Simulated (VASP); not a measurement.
A run of VASP 6.6.1:

INCAR

```
SYSTEM = NaCl
GGA = PE
PREC = Accurate
ENCUT = 390
EDIFF = 1E-6
ALGO = Normal
LREAL = .FALSE.
LASPH = .TRUE.
ISMEAR = 0
SIGMA = 0.03
ISYM = 0
LWAVE = .FALSE.
LCHARG = .FALSE.
IBRION = 0
SMASS = -2
POTIM = 1
NSW = 9
NELMIN = 4
KPAR = 2
```

The input KPOINTS:

```
Automatic mesh
0
Gamma
  4 4 4
  0 0 0
```

POSCAR

```
NaCl
1.0
    0.0000000000      2.7940632177      2.7940632177
    2.7940632177      0.0000000000      2.7940632177
    2.7940632177      2.7940632177      0.0000000000
Cl Na
1 1
Direct
    0.5112636690      0.4887363310      0.4887363310
   -0.0173684677      0.0173684677      0.0173684677

    0.0157357016   0.0000000000   0.0000000000
   -0.0242642984   0.0000000000   0.0000000000
```

Potentials or basis: VASP PAW PBE potentials, release 64 (Cl, Na_pv).

Command:

```console
$ cat potpaw_PBE.64/Cl/POTCAR potpaw_PBE.64/Na_pv/POTCAR > POTCAR
$ mpirun -np 2 vasp_std > vasp.out
```

Hardware: 2 MPI ranks on Intel(R) Xeon(R) 6975P-C (Granite Rapids), with other jobs on the host.

Q: Estimate the wall time of this run.

A: It took 16 s on 2 MPI ranks on Intel(R) Xeon(R) 6975P-C (Granite Rapids), on a shared host, peak memory 0.15 GiB a rank. Counts: scf iterations 47, k points 36, ion steps 9.
